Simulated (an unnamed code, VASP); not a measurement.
**LuAl3 (Pm-3m): VASP beside the unnamed code**

Aim: how closely do two programs agree when they are given the same cell, functional and k mesh? The cell is taken from a series of runs on this material, whose earlier steps may have relaxed, scaled, displaced or heated it; both programs get it as it stands.

Main program and level: unnamed code; plane waves, with VASP 6.6.1 beside it; PBEsol.

## 1. The starting structure

It takes space group Pm-3m (No. 221, cubic). The conventional cell has a = 4.169 Å, b = 4.169 Å, c = 4.169 Å, α = 90.00°, β = 90.00°, γ = 90.00°. Lu has 12 Al at 2.95 Å nearest. Nearest to Al lie 4 Lu at 2.95 Å and 8 Al at 2.95 Å. Farther neighbours are not listed.

## 2. VASP: relaxation of cell and atoms, PBEsol

The relaxed volume is the usual yardstick between codes: in a stiff, nearly cubic crystal its relative difference is about their pressure difference at one cell divided by the bulk modulus.

Lines of VASP's logs that name or quote its potential files are left out.

The input, INCAR:

```
ALGO = Normal ; EDIFF = 1E-6
EDIFFG = -0.01 ; ENCUT = 600
GGA = PS ; IBRION = 2
ISIF = 3 ; ISMEAR = -1
LASPH = T ; LCHARG = F
LREAL = F ; LWAVE = F
NELM = 80 ; NSW = 80
PREC = Accurate ; SIGMA = 0.05
```

The input, POSCAR:

```
LuAl3
1.0
    4.1685423000      0.0000000000      0.0000000000
    0.0000000000      4.1685423000      0.0000000000
    0.0000000000      0.0000000000      4.1685423000
Lu Al
1 3
Direct
    0.0000000000      0.0000000000      0.0000000000
    0.0000000000      0.5000000000      0.5000000000
    0.5000000000      0.5000000000      0.0000000000
    0.5000000000      0.0000000000      0.5000000000
```

The input, KPOINTS:

```
k-points
0
Gamma
  9 9 9
```

The projector-augmented-wave data sets are Lu and Al (PBE family, release 64).

Command:

```
mpirun -np 1 vasp_std > vasp.out
```

Numbers of over 12 decimals in the logs are rounded to 6 here.

The program printed:

```text
[banner, memory and clock lines left out]
POSCAR found type information on POSCAR LuAl
 POSCAR found :  2 types and       4 ions
|                                                                             |
|                                                                             |
|     You enforced a specific xc type in the INCAR file but a different       |
|     [... a line on the potential file left out ...]
|     I HOPE YOU KNOW WHAT YOU ARE DOING!                                     |
|                                                                             |

 LDA part: xc-table for (Slater+PW92), standard interpolation
 POSCAR, INCAR and KPOINTS ok, starting setup
 FFT: planning ... GRIDC
 FFT: planning ... GRID_SOFT
 FFT: planning ... GRID
 WAVECAR not read
 entering main loop
N       E                     dE             d eps       ncg     rms          rms(c)
DAV:   1     0.166338738405E+03    0.16634E+03   -0.14966E+04  1869   0.487E+03
DAV:   2    -0.393060958999E+01   -0.17027E+03   -0.16546E+03  1530   0.495E+02
DAV:   3    -0.184767858159E+02   -0.14546E+02   -0.14135E+02  1784   0.994E+01
DAV:   4    -0.192355934434E+02   -0.75881E+00   -0.75062E+00  2371   0.192E+01
DAV:   5    -0.192504303995E+02   -0.14837E-01   -0.14800E-01  1853   0.238E+00    0.569E+00
DAV:   6    -0.190164214669E+02    0.23401E+00   -0.56921E-01  1966   0.247E+01    0.286E+00
DAV:   7    -0.189524633952E+02    0.63958E-01   -0.17875E-01  2138   0.425E+00    0.645E-01
DAV:   8    -0.189468453286E+02    0.56181E-02   -0.10867E-02  2470   0.115E+00    0.206E-01
DAV:   9    -0.189457851169E+02    0.10602E-02   -0.31404E-03  2278   0.438E-01    0.862E-02
DAV:  10    -0.189457635537E+02    0.21563E-04   -0.53805E-04  2231   0.426E-01    0.429E-02
DAV:  11    -0.189457599039E+02    0.36498E-05   -0.42974E-05  2261   0.173E-01    0.814E-03
DAV:  12    -0.189457607507E+02   -0.84679E-06   -0.88781E-06  2275   0.451E-02
   1 F= -.18945761E+02 E0= -.18937752E+02  d E =-.189458E+02
[...]
2 F= -.18948830E+02 E0= -.18940856E+02  d E =-.306925E-02
[...]
3 F= -.18948928E+02 E0= -.18940943E+02  d E =-.316678E-02
       N       E                     dE             d eps       ncg     rms          rms(c)
DAV:   1    -0.189514152232E+02   -0.24885E-02   -0.26012E-02  2511   0.293E+00    0.378E-01
DAV:   2    -0.189489762781E+02    0.24389E-02   -0.93556E-03  2387   0.274E+00    0.109E-01
DAV:   3    -0.189487877811E+02    0.18850E-03   -0.13184E-03  2730   0.365E-01    0.220E-02
DAV:   4    -0.189488398925E+02   -0.52111E-04   -0.19461E-04  2563   0.170E-01    0.253E-02
DAV:   5    -0.189488872658E+02   -0.47373E-04   -0.47901E-05  2610   0.415E-02    0.131E-02
DAV:   6    -0.189489022200E+02   -0.14954E-04   -0.43556E-05  2618   0.904E-02    0.330E-03
DAV:   7    -0.189489026449E+02   -0.42493E-06   -0.24441E-06  1636   0.106E-02
   4 F= -.18948903E+02 E0= -.18940912E+02  d E =-.314189E-02
[... lines that VASP prints between these steps are left out, but for these:]
 ZBRENT: interpolating
 reached required accuracy - stopping structural energy minimisation
```

OUTCAR, selected parts (step 2):

```text
 ion  position               nearest neighbor table
   1  0.000  0.000  0.000-   2 2.95   3 2.95   4 2.95   2 2.95   4 2.95   2 2.95   3 2.95   2 2.95
                             3 2.95   4 2.95   4 2.95   3 2.95
   2  0.000  0.500  0.500-   1 2.95   3 2.95   4 2.95   1 2.95   3 2.95   1 2.95   4 2.95   1 2.95
                             3 2.95   4 2.95   3 2.95   4 2.95
   3  0.500  0.500  0.000-   1 2.95   2 2.95   4 2.95   2 2.95   4 2.95   1 2.95   4 2.95   4 2.95
                             1 2.95   2 2.95   2 2.95   1 2.95
   4  0.500  0.000  0.500-   1 2.95   2 2.95   3 2.95   1 2.95   3 2.95   2 2.95   3 2.95   3 2.95
                             1 2.95   2 2.95   1 2.95   2 2.95

----------------------------------------------------------------------------------------

  volume of cell :      72.4357

  direct lattice vectors                    reciprocal lattice vectors
     4.168542300  0.000000000  0.000000000     0.239892012  0.000000000  0.000000000
     0.000000000  4.168542300  0.000000000     0.000000000  0.239892012  0.000000000
     0.000000000  0.000000000  4.168542300     0.000000000  0.000000000  0.239892012

 Following reciprocal coordinates:
            Coordinates               Weight
  0.000000  0.000000  0.000000      1.000000
  0.111111  0.000000  0.000000      6.000000
  0.222222  0.000000  0.000000      6.000000
  0.333333  0.000000  0.000000      6.000000
  0.444444  0.000000  0.000000      6.000000
  0.111111  0.111111  0.000000     12.000000
  0.222222  0.111111  0.000000     24.000000
  0.333333  0.111111  0.000000     24.000000
  0.444444  0.111111  0.000000     24.000000
  0.222222  0.222222  0.000000     12.000000
  0.333333  0.222222  0.000000     24.000000
  0.444444  0.222222  0.000000     24.000000
  0.333333  0.333333  0.000000     12.000000
  0.444444  0.333333  0.000000     24.000000
  0.444444  0.444444  0.000000     12.000000
[...]
9       1.7719      2.00000
     10       1.7727      2.00000
     11       1.7854      2.00000
     12       1.7866      2.00000
     13       1.7981      2.00000
     14       1.8118      2.00000
     15       2.2587      2.00000
     16       5.6421      2.00000
     17       5.8158      1.99998
     18       7.8052      0.00000
     19       7.8662      0.00000
     20       8.6116      0.00000
     21       9.4791      0.00000

 k-point    16 :       0.1111    0.1111    0.1111
  band No.  band energies     occupation
      1     -49.2394      2.00000
      2     -19.9832      2.00000
      3     -19.9820      2.00000
      4     -19.9820      2.00000
      5      -3.2194      2.00000
      6       1.7520      2.00000
      7       1.7520      2.00000
      8       1.7547      2.00000
      9       1.7629      2.00000
     10       1.7670      2.00000
     11       1.7670      2.00000
     12       1.7894      2.00000
     13       2.8623      2.00000
     14       2.8623      2.00000
     15       3.7786      2.00000
     16       5.6966      2.00000
     17       5.6966      2.00000
     18       7.5937      0.00000
     19       7.5937      0.00000
     20       8.1831      0.00000
     21       9.3851      0.00000

 k-point    17 :       0.2222    0.1111    0.1111
  band No.  band energies     occupation
      1     -49.2391      2.00000
      2     -19.9999      2.00000
      3     -19.9812      2.00000
      4     -19.9805      2.00000
      5      -2.8658      2.00000
      6       1.6350      2.00000
      7       1.7442      2.00000
      8       1.7568      2.00000
      9       1.7649      2.00000
     10       1.7736      2.00000
     11       1.7743      2.00000
     12       1.7871      2.00000
     13       1.9298      2.00000
     14       3.0696      2.00000
     15       3.7654      2.00000
     16       5.3911      2.00000
     17       6.4372      0.65083
     18       7.1077      0.00000
     19       7.5109      0.00000
     20       8.7365      0.00000
     21       9.8815      0.00000

 k-point    18 :       0.3333    0.1111    0.1111
  band No.  band energies     occupation
      1     -49.2389      2.00000
      2     -20.0196      2.00000
      3     -19.9795      2.00000
      4     -19.9788      2.00000
      5      -2.2959      2.00000
      6       0.5798      2.00000
      7       1.7362      2.00000
      8       1.7601      2.00000
      9       1.7663      2.00000
     10       1.7785      2.00000
     11       1.7840      2.00000
     12       1.7847      2.00000
     13       1.7886      2.00000
     14       3.3787      2.00000
     15       4.0396      2.00000
     16       4.9576      2.00000
     17       6.4708      0.39517
     18       7.3900      0.00000
     19       7.6306      0.00000
     20       9.0555      0.00000
     21       9.2429      0.00000

 [... further k-points ...]

------------------------ aborting loop because EDIFF is reached ----------------------------------------

  FORCE on cell =-STRESS in cart. coord.  units (eV):
  Direction    XX          YY          ZZ          XY          YZ          ZX
  --------------------------------------------------------------------------------------
  augment    86.67617    86.67617    86.67617     0.00000    -0.00000     0.00000
  -------------------------------------------------------------------------------------
  Total       -0.0125589     -0.0125589     -0.0125589      0.0000000      0.0000000     -0.0000000
  in kB       -0.2810871     -0.2810871     -0.2810871      0.0000000      0.0000000     -0.0000000
  external PRESSURE =      -0.2810871 kB  Pullay stress =       0.0000000 kB

 VOLUME and BASIS-vectors are now :
 -----------------------------------------------------------------------------
  energy-cutoff  :      600.00
  volume of cell :       71.58
      direct lattice vectors                 reciprocal lattice vectors
     4.152154473 -0.000000000 -0.000000000     0.240838824  0.000000000  0.000000000
    -0.000000000  4.152154473 -0.000000000     0.000000000  0.240838824  0.000000000
    -0.000000000 -0.000000000  4.152154473     0.000000000  0.000000000  0.240838824

 POSITION                                       TOTAL-FORCE (eV/Angst)
 -----------------------------------------------------------------------------------
      0.00000      0.00000      0.00000        -0.000000     -0.000000      0.000000
     -0.00000      2.07608      2.07608         0.000000      0.000000      0.000000
      2.07608      2.07608     -0.00000        -0.000000      0.000000      0.000000
      2.07608     -0.00000      2.07608        -0.000000      0.000000      0.000000
 -----------------------------------------------------------------------------------
    total drift:                                0.000000     -0.000000     -0.000000

  FREE ENERGIE OF THE ION-ELECTRON SYSTEM (eV)
  ---------------------------------------------------
  free  energy   TOTEN  =       -18.9489026449 eV

  energy  without entropy=      -18.9329209793  energy(sigma->0) =      -18.94091181

 reached required accuracy - stopping structural energy minimisation

[... 6 further parts left out ...]
```

CONTCAR:

```
LuAl3
   1.00000000000000
     4.1521544728867399   -0.0000000000000000   -0.0000000000000000
    -0.0000000000000000    4.1521544728867399   -0.0000000000000000
    -0.0000000000000000   -0.0000000000000000    4.1521544728867399
  Lu              Al
     1     3
Direct
     0.0000000000000000    0.0000000000000000    0.0000000000000000
     0.0000000000000000    0.5000000000000000    0.5000000000000000
     0.5000000000000000    0.5000000000000000    0.0000000000000000
     0.5000000000000000    0.0000000000000000    0.5000000000000000
```

## 3. The unnamed code: relaxation of cell and atoms, PBEsol

The unnamed code runs on its PAW soft_1 files.

The same cell, functional, mesh and smearing now go to the unnamed code.

The input, input.yaml:

```yaml
crystal:
  lattice:
    - [4.1685423, 0.0, 0.0]
    - [0.0, 4.1685423, 0.0]
    - [0.0, 0.0, 4.1685423]
  atoms:
    - { symbol: Lu, position: [0.0, 0.0, 0.0] }
    - { symbol: Al, position: [0.0, 0.5, 0.5] }
    - { symbol: Al, position: [0.5, 0.5, 0.0] }
    - { symbol: Al, position: [0.5, 0.0, 0.5] }
basis:
  ecutwfc: 420
  xc_grid: 2
hamiltonian:
  xc: pbesol
  pseudopotentials: { kind: paw, paw: { folder: soft_1 }, xc_functional: pbe }
kpoints:
  mp_grid: { grid: [9, 9, 9] }
scf:
  occupations: { method: fermi_dirac, width: 0.05 }
  max_iter: 150
output:
  forces: true
  stress: true
relax:
  f_tol: 0.01
  max_steps: 60
  cell: {}
checkpoint:
  write: "../pbesol.run"
  compress: false
  write_wavefunctions: false
  write_every: 100000
```

Command:

```
dft run input.yaml --threads 4 --pin off --max-ram 6594MiB --backend cpu --events-out ev --progress --plain --runs-dir out
```

The program printed:

```text
Engine: dft, aarch64-unknown-linux-gnu
Pseudopotentials: kind: paw
Pseudopotential: Lu, paw, valence charge 25, recommended cutoff 420 eV (normal), soft_1/Lu.paw
Pseudopotential: Al, paw, valence charge 3, recommended cutoff 420 eV (normal), soft_1/Al.paw
Functional definition: PBEsol
  exchange = pbesol_x
  correlation = pbesol_c
Crystal: 4 atoms, lattice volume = 72.436 Å³
Basis set: ecut = 420 eV, 1365 PW (Γ), exchange–correlation on 60×60×60 points (8 copies of the dense FFT grid, shifted against one another)
Bands: 21, of which v1, the nominal top of the filled ones, is band 17 counted from 1 (16 counted from 0)
Symmetry: 48 space group operations
Space group: Pm-3m (ITA 221), of the structure as read, at distance tolerance 4.2e-5 Å
k-points: 35 of 729
Non-local potential: Lu, projectors of the file, l = 0: 3, l = 1: 2, l = 2: 2, l = 3: 3
Non-local potential: Al, projectors of the file, l = 0: 2, l = 1: 2, l = 2: 1
PAW form: soft (Blöchl's): semilocal exchange-correlation on the pseudo side does not see the compensation charge
PAW frozen core: Lu, regenerated for the run's functional, and the local potential with it (the file was generated under x = pbe(κ = 0.804, μ = 0.219515), c = pbe(β = 0.066725))
PAW frozen core: Al, regenerated for the run's functional, and the local potential with it (the file was generated under x = pbe(κ = 0.804, μ = 0.219515), c = pbe(β = 0.066725))
PAW one-centre angular grid: Lu, 590 points (default); XC on 64 Gauss nodes
PAW one-centre angular grid: Al, 110 points (default); XC on 64 Gauss nodes
Initial density: superposition of atomic densities (chi_scale 0.1, normalization cell, long waves kept (reshape's long-wave potential 0.00 eV rms))
Initial wavefunctions: pseudopotential atomic-orbital guess
Functional: x = pbesol(κ = 0.804, μ = 0.123457), c = pbesol(β = 0.046)
SCF iter   1: F=—  HF=-16187.792893 eV  |F-HF|=—  |Δ(HF+E_count)|=         —  Δρ=2.64e-2  dr2=7.53e-1  ethr=3.10e-3  ⟨swp⟩=7.4  Hψ=4312  notcnv=0
preconditioner: auto → Kerker (q_TF=auto, 2.405 Å⁻¹)  [metal: Δε(μ)=0.033 eV  Ē_g=6.131 eV  σ=0.050 eV  W_gap=0.16  n_scr=18 (ndim 8)  ℏωp=22.2 eV  f_vac=0.000  D(μ)=1.83/eV (n_scr^D=18)]
SCF iter   2: F=—  HF=-16187.625091 eV  |F-HF|=—  |Δ(HF+E_count)|=   1.68e-1  Δρ=1.68e-2  dr2=3.59e-1  ethr=2.22e-3  ⟨swp⟩=3.2  Hψ=1527  notcnv=0
SCF iter   3: F=—  HF=-16187.559519 eV  |F-HF|=—  |Δ(HF+E_count)|=   6.56e-2  Δρ=9.92e-3  dr2=5.63e-2  ethr=1.06e-3  ⟨swp⟩=4.2  Hψ=1685  notcnv=0
SCF iter   4: F=—  HF=-16187.476870 eV  |F-HF|=—  |Δ(HF+E_count)|=   8.26e-2  Δρ=3.50e-3  dr2=3.69e-3  ethr=1.66e-4  ⟨swp⟩=3.1  Hψ=2259  notcnv=0
SCF iter   5: F=—  HF=-16187.475438 eV  |F-HF|=—  |Δ(HF+E_count)|=   1.43e-3  Δρ=7.82e-4  dr2=4.66e-4  ethr=1.08e-5  ⟨swp⟩=3.2  Hψ=1875  notcnv=0
SCF iter   6: F=—  HF=-16187.475255 eV  |F-HF|=—  |Δ(HF+E_count)|=   1.83e-4  Δρ=1.95e-4  dr2=2.47e-5  ethr=1.37e-6  ⟨swp⟩=2.9  Hψ=1624  notcnv=0
SCF iter   7: F=—  HF=-16187.475246 eV  |F-HF|=—  |Δ(HF+E_count)|=   9.30e-6  Δρ=7.94e-5  dr2=2.33e-6  ethr=7.25e-8  ⟨swp⟩=2.3  Hψ=1410  notcnv=0
SCF iter   8: F=—  HF=-16187.475245 eV  |F-HF|=—  |Δ(HF+E_count)|=   8.02e-7  Δρ=1.80e-5  dr2=1.35e-7  ethr=6.86e-9  ⟨swp⟩=2.5  Hψ=1362  notcnv=0
SCF iter   9: F=-16187.475245 eV  HF=-16187.475245 eV  |F-HF|=2.86e-9  |Δ(HF+E_count)|=   1.85e-8  Δρ=1.68e-6  dr2=1.92e-9  ethr=2.94e-10  ⟨swp⟩=6.0  Hψ=3681  notcnv=0
SCF 1 converged in 9 iterations: F = -16187.475245 eV  dr2 = 1.92e-9
  greatest PAW one-centre occupation: 0.998 electrons in one spin orbital (limit 2), on the Lu atom at site 0 (counted from 0), in its partial waves of l = 0
relax step   1: F+E_penalty+E_count = -16187.47524493 eV  Δ(F+E_penalty+E_count) = +0.000e0 eV  max|allowed force component| = 5.629e-31 eV/Å  Δτ_max = 0.0000 Å  P = -1.341 GPa  Ω = 72.436 Å³  (9 SCF iters, dr2 threshold 1.00e-7 eV, accepted)
[...]
relax step   2: F+E_penalty+E_count = -16187.47713685 eV  Δ(F+E_penalty+E_count) = -1.892e-3 eV  max|allowed force component| = 1.993e-31 eV/Å  Δτ_max = 0.0000 Å  P = +1.221 GPa  Ω = 70.278 Å³  energy of the carried Pulay correction = +6.137e-4 eV  (6 SCF iters, dr2 threshold 4.00e-7 eV, accepted)
[...]
relax step   3: F+E_penalty+E_count = -16187.48054850 eV  Δ(F+E_penalty+E_count) = -3.412e-3 eV  max|allowed force component| = 3.081e-31 eV/Å  Δτ_max = 0.0000 Å  P = -0.033 GPa  Ω = 71.290 Å³  energy of the carried Pulay correction = +3.236e-4 eV  (6 SCF iters, dr2 threshold 4.00e-7 eV, accepted)
[...]
relax step   4: F+E_penalty+E_count = -16187.48021690 eV  Δ(F+E_penalty+E_count) = +3.316e-4 eV  max|allowed force component| = 3.698e-31 eV/Å  Δτ_max = 0.0000 Å  P = -0.038 GPa  Ω = 71.290 Å³  stress off target by 3.83e-2 GPa  SCF on the basis re-selected at this cell (its energy is not comparable with the rows above)  (6 SCF iters)
basis re-selected at this cell: Δ(F+E_penalty+E_count) = +3.316e-4 eV, ΔP = -0.006 GPa vs the last step (what re-selecting the basis moved, of the pressure what is left beyond the Pulay correction that the steps carried, after the strain that the cell walked since its last selection, with what the two solves' SCF thresholds leave and, on support functions, any second-order correction that the steps lacked; it is no m [...]
SCF converged after 6 iterations
Free energy (F): -16187.480217 eV
Harris-Foulkes:  -16187.480217 eV  (|F-HF|=3.64e-12)
Internal energy: -16187.464254 eV  (E = F + TS)
E sigma→0 (E₀):  -16187.472236 eV
Entropy (-TS):   -0.015963 eV (-3.991 meV/atom)
Fermi energy:    11.063224 eV
--- Per-component energies (eV) ---
  E_band       = -2.591148
  E_kinetic    = 493.541629
  E_local      = -8232.368203  (includes V_loc(G=0)·N_el)
  E_nonlocal   = 712.466609
  E_hartree    = 3551.259102
  E_xc         = -321.610561
  E_vxc        = -344.230184  (∫ρ·V_xc dr)
  E_paw        = -8670.049214  (= ΣΔE_a)
  E_vpaw       = 265.480680  (= ΣTr[D̂ρ^β])
  E_aug_tail   = -0.000022  (compensation charges beyond the density's cutoff)
  E_ewald      = -3721.952896
  E_core_change = 1.249302  (= ΣΔE_core)
  E_smearing   = -0.015963  (= −TS)
  E_closure    = -0.000000  (closes the sum)
  Σ components = -16187.480217   (vs F -16187.480217, Δ=0.00e0)
--- Forces (eV/Å), atoms counted from 1 ---
  atom   1  Lu    -0.00000000    -0.00000000     0.00000000
  atom   2  Al     0.00000000     0.00000000     0.00000000
  atom   3  Al     0.00000000     0.00000000     0.00000000
  atom   4  Al     0.00000000    -0.00000000    -0.00000000
  max |Σ_I F_I| component: 3.62e-31 eV/Å
--- Stress (GPa, compression-positive) ---
       -0.038253       0.000000       0.000000
        0.000000      -0.038253      -0.000000
        0.000000      -0.000000      -0.038253
  P = ⅓ Tr σ = -0.0383 GPa (-0.383 kbar)
--- Relaxed structure (3 steps of the walk, 3 accepted, 1 SCFs on fresh bases) ---
  F+E_penalty+E_count = -16187.48021690 eV   max|allowed force component| = 3.698e-31 eV/Å   (the final SCF, on the basis selected at the relaxed cell)
  cell:  # Å, volume = 71.2900 Å³
    - [4.146448, 0, 0]
    - [0, 4.146448, 0.0]
    - [0, 0.0, 4.146448]
  atoms:
    - { symbol: Lu, position: [0, 0, 0] }
    - { symbol: Al, position: [0, 0.5, 0.5] }
    - { symbol: Al, position: [0.5, 0.5, 0] }
    - { symbol: Al, position: [0.5, 0, 0.5] }
```

Wall time 6.6 s (4 threads of Arm Neoverse V1, shared host); peak memory 0.4 GiB.

## 4. Side by side

Known differences besides the potentials themselves: the cutoff is 420 eV in the unnamed code and 600 eV in VASP; the unnamed code makes its cores anew for this functional, VASP keeps those of its PBE data sets; the unnamed code adds a Pulay correction to the stress that steers its cell, VASP none. Total energies have different zeros and are not compared.

The two programs side by side:

| quantity | unnamed code | VASP | difference |
| --- | --- | --- | --- |
| volume (Å³) | 71.29 | 71.58 | -0.41 % |
| edge a after relaxation, in the typed setting (Å) | 4.146 | 4.152 | -0.14 % |

## 5. Results

```json
{
 "difference in volume (relaxation of cell and atoms, PBEsol)": "-0.41 %"
}
```

In words: The difference in volume is -0.41 % (relaxation of cell and atoms, PBEsol), within the 1.2 % picked in this series as the mark of a large difference, as far as the stopping tolerances let one tell. How closely two codes agree says nothing of how well the functional describes the real material.

[Lines on the potential files, build, host, timing and source positions are cut from VASP's logs without a mark.]

[Logs are printed without paths, hosts, clocks, repeated set-up lines and the standing remarks that a program may print on its own settings, such as how far it seeks lower states.]

[Hosts, paths, dates, database ids (printed as entryN), source tags and the programs' standing remarks are cut or masked in the printed files.]

[VASP runs that did not converge can be left out without a line of their own.]
